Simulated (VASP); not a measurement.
# Rb3Au3Br8 (Rb3Au3Br8 (C2/c)) (C2/c) in VASP: single point with LDA

Aim: the single point of Rb3Au3Br8 (Rb3Au3Br8 (C2/c)) with LDA.

All numbers are computed with VASP 6.6.1; they aren't measurements. Logs are shortened: lines on timing, memory, paths and dates and some standing lists are left out, and cuts for length are marked.

### 1 The cell of the first run

The structure is monoclinic, space group C2/c (No. 15). The conventional cell has a = 11.773 Å, b = 7.725 Å, c = 18.214 Å, α = 90.00°, β = 100.30°, γ = 90.00°. Rb (site symmetry 1) has 11 Br at 3.33 to 4.34 Å and 2 Au at 4.17 to 4.30 Å within 4.4 Å. Rb (site symmetry 2) has 10 Br at 3.31 to 4.13 Å and 4 Au at 4.01 to 4.22 Å within 4.4 Å. Within 3.3 Å of Au (site symmetry -1) lie 6 Br at 2.46 to 3.17 Å. Au (site symmetry 1) has 4 Br at 2.41 to 3.16 Å and 1 Au at 2.84 Å within 3.2 Å. Br (site symmetry 1) has 2 Au at 2.41 to 3.17 Å within 3.2 Å. Within 3.2 Å of Br (site symmetry 1) lie 1 Au at 2.41 Å. Within 3.3 Å of Br (site symmetry 1) lie 2 Au at 2.48 to 2.89 Å. Within 3.3 Å of Br (site symmetry 1) lie 2 Au at 2.46 to 3.16 Å.

### 2 Single point, LDA

Contents of INCAR:

```
PREC = Accurate
ENCUT = 520
EDIFF = 1E-7
ISMEAR = -1
SIGMA = 0.01
LREAL = Auto
LASPH = True
NELM = 100
ALGO = Normal
ISIF = 2
LWAVE = False
LCHARG = False
GGA = CA
NBANDS = 136
KPAR = 4
```

Contents of KPOINTS:

```
Automatic mesh
0
Gamma
  4 4 2
```

Contents of POSCAR:

```
Rb3Au3Br8
1.0
    5.8863337480     -3.8623672683     -0.0458020401
    5.8863337480      3.8623672683     -0.0458020401
   -3.1186401132      0.0000000000     17.9451625272
Rb Au Br
6 6 16
Direct
    0.2921064173      0.3464257041      0.9313506414
    0.7078935827      0.6535742959      0.0686493586
    0.6535742959      0.7078935827      0.5686493586
    0.3464257041      0.2921064173      0.4313506414
    0.0197232408      0.9802767592      0.7500000000
    0.9802767592      0.0197232408      0.2500000000
    0.0000000000      0.0000000000      0.5000000000
    0.0000000000      0.0000000000      0.0000000000
    0.4013182856      0.3900970798      0.6967062334
    0.5986817144      0.6099029202      0.3032937666
    0.6099029202      0.5986817144      0.8032937666
    0.3900970798      0.4013182856      0.1967062334
    0.6880794082      0.2604513404      0.6206993472
    0.3119205918      0.7395486596      0.3793006528
    0.7395486596      0.3119205918      0.8793006528
    0.2604513404      0.6880794082      0.1206993472
    0.5117185583      0.9052045772      0.7394784842
    0.4882814417      0.0947954228      0.2605215158
    0.0947954228      0.4882814417      0.7605215158
    0.9052045772      0.5117185583      0.2394784842
    0.2138093460      0.1714769754      0.5815933208
    0.7861906540      0.8285230246      0.4184066792
    0.8285230246      0.7861906540      0.9184066792
    0.1714769754      0.2138093460      0.0815933208
    0.2981792057      0.8467216738      0.9247494816
    0.7018207943      0.1532783262      0.0752505184
    0.1532783262      0.7018207943      0.5752505184
    0.8467216738      0.2981792057      0.4247494816
```

Potentials or basis: VASP PAW LDA potentials, release 64 (Rb_sv, Au, Br).

The run is started by

```console
$ cat potpaw_LDA.64/Rb_sv/POTCAR potpaw_LDA.64/Au/POTCAR potpaw_LDA.64/Br/POTCAR > POTCAR
$ mpirun -np 4 vasp_std > vasp.out
```

OUTCAR:

```text
PREC = Accurate
   ENCUT = 520
   EDIFF = 1E-7
   ISMEAR = -1
   LREAL = Auto
   LASPH = True
   NELM = 100
   ISIF = 2
   GGA = CA

 ion  position               nearest neighbor table
   1  0.292  0.346  0.931-  15 3.33  19 3.34  24 3.34  25 3.49  23 3.50  25 3.56  26 3.57  16 3.88
                            15 3.96   8 4.17  23 4.24   8 4.30  11 4.42   9 4.53   5 4.55   2 4.55
   2  0.708  0.654  0.069-  16 3.33  20 3.34  23 3.34  26 3.49  24 3.50  26 3.56  25 3.57  15 3.88
                            16 3.96   8 4.17  24 4.24   8 4.30  12 4.42  10 4.53   6 4.55   1 4.55
   3  0.654  0.708  0.569-  13 3.33  17 3.34  22 3.34  27 3.49  21 3.50  27 3.56  28 3.57  14 3.88
                            13 3.96   7 4.17  21 4.24   7 4.30   9 4.42  11 4.53   5 4.55   4 4.55
   4  0.346  0.292  0.431-  14 3.33  18 3.34  21 3.34  28 3.49  22 3.50  28 3.56  27 3.57  13 3.88
                            14 3.96   7 4.17  22 4.24   7 4.30  10 4.42  12 4.53   6 4.55   3 4.55
   5  0.020  0.980  0.750-  13 3.31  15 3.31  17 3.32  19 3.32  25 3.52  27 3.52  19 3.79  17 3.79
                             9 4.01  11 4.01  21 4.13  23 4.13   9 4.22  11 4.22   3 4.55   1 4.55
   6  0.980  0.020  0.250-  14 3.31  16 3.31  18 3.32  20 3.32  26 3.52  28 3.52  18 3.79  20 3.79
                            10 4.01  12 4.01  22 4.13  24 4.13  10 4.22  12 4.22   4 4.55   2 4.55
   7  0.000  0.000  0.500-  27 2.46  28 2.46  21 2.48  22 2.48  13 3.17  14 3.17   3 4.17   4 4.17
                             3 4.30   4 4.30   6 4.56   5 4.56   4 4.66   3 4.66
   8  0.000  0.000  0.000-  25 2.46  26 2.46  23 2.48  24 2.48  15 3.17  16 3.17   1 4.17   2 4.17
                             2 4.30   1 4.30   6 4.56   5 4.56   2 4.66   1 4.66
   9  0.401  0.390  0.697-  19 2.41  13 2.41  11 2.84  21 2.89  27 3.16   5 4.01   5 4.22   3 4.42
                             1 4.53
  10  0.599  0.610  0.303-  20 2.41  14 2.41  12 2.84  22 2.89  28 3.16   6 4.01   6 4.22   4 4.42
                             2 4.53
  11  0.610  0.599  0.803-  17 2.41  15 2.41   9 2.84  23 2.89  25 3.16   5 4.01   5 4.22   1 4.42
                             3 4.53
  12  0.390  0.401  0.197-  18 2.41  16 2.41  10 2.84  24 2.89  26 3.16   6 4.01   6 4.22   2 4.42
                             4 4.53
  13  0.688  0.260  0.621-   9 2.41   7 3.17   5 3.31   3 3.33   4 3.88   3 3.96
  14  0.312  0.740  0.379-  10 2.41   7 3.17   6 3.31   4 3.33   3 3.88   4 3.96
  15  0.740  0.312  0.879-  11 2.41   8 3.17   5 3.31   1 3.33   2 3.88   1 3.96
  16  0.260  0.688  0.121-  12 2.41   8 3.17   6 3.31   2 3.33   1 3.88   2 3.96
  17  0.512  0.905  0.739-  11 2.41   5 3.32   3 3.34   5 3.79
  18  0.488  0.095  0.261-  12 2.41   6 3.32   4 3.34   6 3.79
  19  0.095  0.488  0.761-   9 2.41   5 3.32   1 3.34   5 3.79
  20  0.905  0.512  0.239-  10 2.41   6 3.32   2 3.34   6 3.79
  21  0.214  0.171  0.582-   7 2.48   9 2.89   4 3.34   3 3.50   5 4.13   3 4.24
  22  0.786  0.829  0.418-   7 2.48  10 2.89   3 3.34   4 3.50   6 4.13   4 4.24
  23  0.829  0.786  0.918-   8 2.48  11 2.89   2 3.34   1 3.50   5 4.13   1 4.24
  24  0.171  0.214  0.082-   8 2.48  12 2.89   1 3.34   2 3.50   6 4.13   2 4.24
  25  0.298  0.847  0.925-   8 2.46  11 3.16   1 3.49   5 3.52   1 3.56   2 3.57
  26  0.702  0.153  0.075-   8 2.46  12 3.16   2 3.49   6 3.52   2 3.56   1 3.57
  27  0.153  0.702  0.575-   7 2.46   9 3.16   3 3.49   5 3.52   3 3.56   4 3.57
  28  0.847  0.298  0.425-   7 2.46  10 3.16   4 3.49   6 3.52   4 3.56   3 3.57

  LATTYP: Found a base centered monoclinic cell.
 ALAT       =    11.7730238800
 B/A-ratio  =     0.6561385261
 C/A-ratio  =     1.5471077648
 COS(beta)  =    -0.1788816185

  Lattice vectors:

 A1 = (   5.8863337480,  -3.8623672683,  -0.0458020401)
 A2 = (   5.8863337480,   3.8623672683,  -0.0458020401)
 A3 = (  -3.1186401132,   0.0000000000,  17.9451625272)

Analysis of symmetry for initial positions (statically):
=====================================================================
 Subroutine PRICEL returns:
 Original cell was already a primitive cell.

 Routine SETGRP: Setting up the symmetry group for a
 base centered monoclinic supercell.

 Subroutine GETGRP returns: Found  4 space group operations
 (whereof  2 operations were pure point group operations)
 out of a pool of  4 trial point group operations.

The static configuration has the point symmetry S_2 .
 The point group associated with its full space group is C_2h.

Analysis of symmetry for dynamics (positions and initial velocities):
=====================================================================
 Subroutine PRICEL returns:
 Original cell was already a primitive cell.

 Routine SETGRP: Setting up the symmetry group for a
 base centered monoclinic supercell.

 Subroutine GETGRP returns: Found  4 space group operations
 (whereof  2 operations were pure point group operations)
 out of a pool of  4 trial point group operations.

[... 101 lines left out ...]
     0.000000000  0.000000000  0.000000000

 Subroutine IBZKPT returns following result:
 ===========================================

 Found     14 irreducible k-points:

 Following reciprocal coordinates:
            Coordinates               Weight
  0.000000  0.000000  0.000000      1.000000
  0.250000  0.000000  0.000000      4.000000
  0.500000  0.000000  0.000000      2.000000
  0.250000  0.250000  0.000000      2.000000
  0.500000  0.250000  0.000000      4.000000
 -0.250000  0.250000  0.000000      2.000000
  0.500000  0.500000  0.000000      1.000000
 -0.000000 -0.000000  0.500000      1.000000
  0.250000  0.000000  0.500000      4.000000
  0.500000  0.000000  0.500000      2.000000
  0.250000  0.250000  0.500000      2.000000
  0.500000  0.250000  0.500000      4.000000
 -0.250000  0.250000  0.500000      2.000000
  0.500000  0.500000  0.500000      1.000000
   k-points           NKPTS =     14   k-points in BZ     NKDIM =     14   number of bands    NBANDS=    136
   number of dos      NEDOS =    301   number of ions     NIONS =     28
   total plane-waves  NPLWV = 408240
   dimension x,y,z NGX =    54 NGY =   54 NGZ =  140
   dimension x,y,z NGXF=   108 NGYF=  108 NGZF=  280
   ions per type =               6   6  16
   NGX,Y,Z   is equivalent  to a cutoff of  12.75, 12.75, 12.78 a.u.
   NGXF,Y,Z  is equivalent  to a cutoff of  25.50, 25.50, 25.56 a.u.
 SYSTEM =  unknown system
   PREC   = accura    normal or accurate (medium, high low for compatibility)
   ISTART =      0    job   : 0-new  1-cont  2-samecut
   ICHARG =      2    charge: 1-file 2-atom 10-const
   ISPIN  =      1    spin polarized calculation?
   LNONCOLLINEAR =      F non collinear calculations
   LSORBIT =      F    spin-orbit coupling
   LASPH  =      T    aspherical Exc in radial PAW
   ENCUT  =  520.0 eV  38.22 Ry    6.18 a.u.  13.09 13.09 33.87*2*pi/ulx,y,z
   NELM   =    100;   NELMIN=  2; NELMDL= -5     # of ELM steps
   EDIFF  = 0.1E-06   stopping-criterion for ELM
   LREAL  =      T    real-space projection
   EDIFFG = 0.1E-05   stopping-criterion for IOM
   NSW    =      0    number of steps for IOM
   IBRION =     -1    ionic relax: 0-MD 1-quasi-New 2-CG
   NFREE  =      0    steps in history (QN), initial steepest desc. (CG)
   ISIF   =      2    stress and relaxation
   ISYM   =      2    0-nonsym 1-usesym 2-fastsym
   POTIM  = 0.5000    time-step for ionic-motion
   TEBEG  =    0.0;   TEEND  =   0.0 temperature during run
   PSTRESS=    0.0 pullay stress
   NELECT =     232.0000    total number of electrons
   NUPDOWN=      -1.0000    fix difference up-down
   EMIN   =  10.00;   EMAX   =-10.00  energy-range for DOS
   EFERMI =   0.00;   METHOD = LEGACY
   ISMEAR =    -1;   SIGMA  =   0.01  broadening in eV -4-tet -1-fermi 0-gaus
   EFERMI_NEDOS =   21; number of points for ismear=-14 and -15
   IALGO  =     38    algorithm
   IMIX   =      4    mixing-type and parameters
     AMIX     =   0.40;   BMIX     =  1.00
     AMIX_MAG =   1.60;   BMIX_MAG =  1.00
  volume/ion in A,a.u.               =      29.10       196.39
  Fermi-wavevector in a.u.,A,eV,Ry     =   1.076981  2.035199 15.781240  1.159888
  Thomas-Fermi vector in A             =   2.212880
   LORBIT       =      0    0 simple, 1 ext, 2 COOP (PROOUT), +10 PAW based schemes
   GGA     = CA    functional components
   LHFCALC =     F    Hartree Fock is set to
   AEXX    =    0.0000 exact exchange contribution
   IVDW    =     0    specifies the selected vdW correction
   LEPSILON=     F    determine dielectric tensor
   LRPA    =     F    only Hartree local field effects (RPA)
 non-spin polarized calculation
  energy-cutoff  :      520.00
  volume of cell :      814.87
 maximum number of plane-waves:     21984
 NGX is ok and might be reduce to    54
   NGX = 27   NGY = 27   NGZ = 67

 number of electron     232.0000010 magnetization

 Free energy of the ion-electron system (eV)
  ---------------------------------------------------
  ext. energy  EPLUGINS =         0.00000000
  ---------------------------------------------------
  free energy    TOTEN  =       -91.30669406 eV

  energy without entropy =      -91.30669406  energy(sigma->0) =      -91.30669406

 E-fermi :   1.9076     XC(G=0):  -9.1934

 val. band max:        1.6727097839   @ k =   0.5000   0.5000   0.0000
 cond. band min:       2.1382589236   @ k =   0.5000   0.5000   0.0000
 fundamental gap:      0.4655491397
 Fermi energy:         1.9076017529

 k-point     1 :       0.0000    0.0000    0.0000
  band No.  band energies     occupation
      1     -23.9907      2.00000
      2     -23.9906      2.00000
      3     -23.9843      2.00000
      4     -23.9842      2.00000
      5     -23.8706      2.00000
      6     -23.8706      2.00000
[... 1823 lines left out ...]
    127       6.7748      0.00000
    128       6.7748      0.00000
 [bands above 128 left out]

------------------------ aborting loop because EDIFF is reached ----------------------------------------

  FORCE on cell =-STRESS in cart. coord.  units (eV):
  Direction    XX          YY          ZZ          XY          YZ          ZX
  --------------------------------------------------------------------------------------
  -------------------------------------------------------------------------------------
  Total        0.5463404      0.6518964      0.5650197      0.0000000      0.0000000     -0.1310375
  in kB        1.0742014      1.2817432      1.1109282      0.0000000      0.0000000     -0.2576428
  external PRESSURE =       1.1556242 kB  Pullay stress =       0.0000000 kB

 VOLUME and BASIS-vectors are now :
 -----------------------------------------------------------------------------
  energy-cutoff  :      520.00
  volume of cell :      814.87
      direct lattice vectors                 reciprocal lattice vectors
     5.886333748 -3.862367268 -0.045802040     0.085057536 -0.129454287  0.014781914
     5.886333748  3.862367268 -0.045802040     0.085057536  0.129454287  0.014781914
    -3.118640113  0.000000000 17.945162527     0.000434190  0.000000000  0.055800781

 POSITION                                       TOTAL-FORCE (eV/Angst)
 -----------------------------------------------------------------------------------
      0.85407      0.20980     16.68399        -0.001463     -0.000556      0.000864
      7.79996     -0.20980      1.16957         0.001463      0.000556     -0.000864
      6.24064      0.20980     10.14215         0.001463     -0.000556     -0.000864
      2.41339     -0.20980      7.71141        -0.001463      0.000556      0.000864
      3.54735      3.71001     13.41307         0.000000      0.000573      0.000000
      5.10667     -3.71001      4.44049         0.000000     -0.000573      0.000000
[... 20 lines left out ...]
      3.23940      2.11867     10.28380        -0.012292     -0.027820      0.017217
      5.41463     -2.11867      7.56976         0.012292      0.027820     -0.017217
 -----------------------------------------------------------------------------------
    total drift:                                0.000000     -0.000000      0.000000

  FREE ENERGIE OF THE ION-ELECTRON SYSTEM (eV)
  ---------------------------------------------------
  free  energy   TOTEN  =       -91.3066940590 eV

  energy  without entropy=      -91.3066940590  energy(sigma->0) =      -91.30669406
```

Wall time 23 min (4 MPI ranks of Intel Xeon Platinum 8488C (Sapphire Rapids), shared host); peak memory 1.3 GiB.

Results:

| Item | Value |
| --- | --- |
| Free energy | -91.3067 eV |
| Pressure | 0.1 GPa |
| Largest force | 0.041 eV/Å |
| Band gap on the k mesh | 0.47 eV, direct |

Forces on the atoms (eV/Å):
```
Rb  -0.001 -0.001  0.001
Rb   0.001  0.001 -0.001
Rb   0.001 -0.001 -0.001
Rb  -0.001  0.001  0.001
Rb   0.000  0.001  0.000
Rb   0.000 -0.001  0.000
Au   0.000  0.000  0.000
Au   0.000  0.000  0.000
Au  -0.005  0.000 -0.001
Au   0.005  0.000  0.001
Au   0.005  0.000  0.001
Au  -0.005  0.000 -0.001
Br   0.016 -0.023 -0.017
Br  -0.016  0.023  0.017
Br  -0.016 -0.023  0.017
Br   0.016  0.023 -0.017
Br   0.024  0.030 -0.016
Br  -0.024 -0.030  0.016
Br  -0.024  0.030  0.016
Br   0.024 -0.030 -0.016
Br   0.017 -0.003  0.016
Br  -0.017  0.003 -0.016
Br  -0.017 -0.003 -0.016
Br   0.017  0.003  0.016
Br   0.012 -0.028 -0.017
Br  -0.012  0.028  0.017
Br  -0.012 -0.028  0.017
Br   0.012  0.028 -0.017
```

Caveat: spin-orbit coupling is left out, which moves the levels of the heavy elements. A k mesh can miss the band edges.
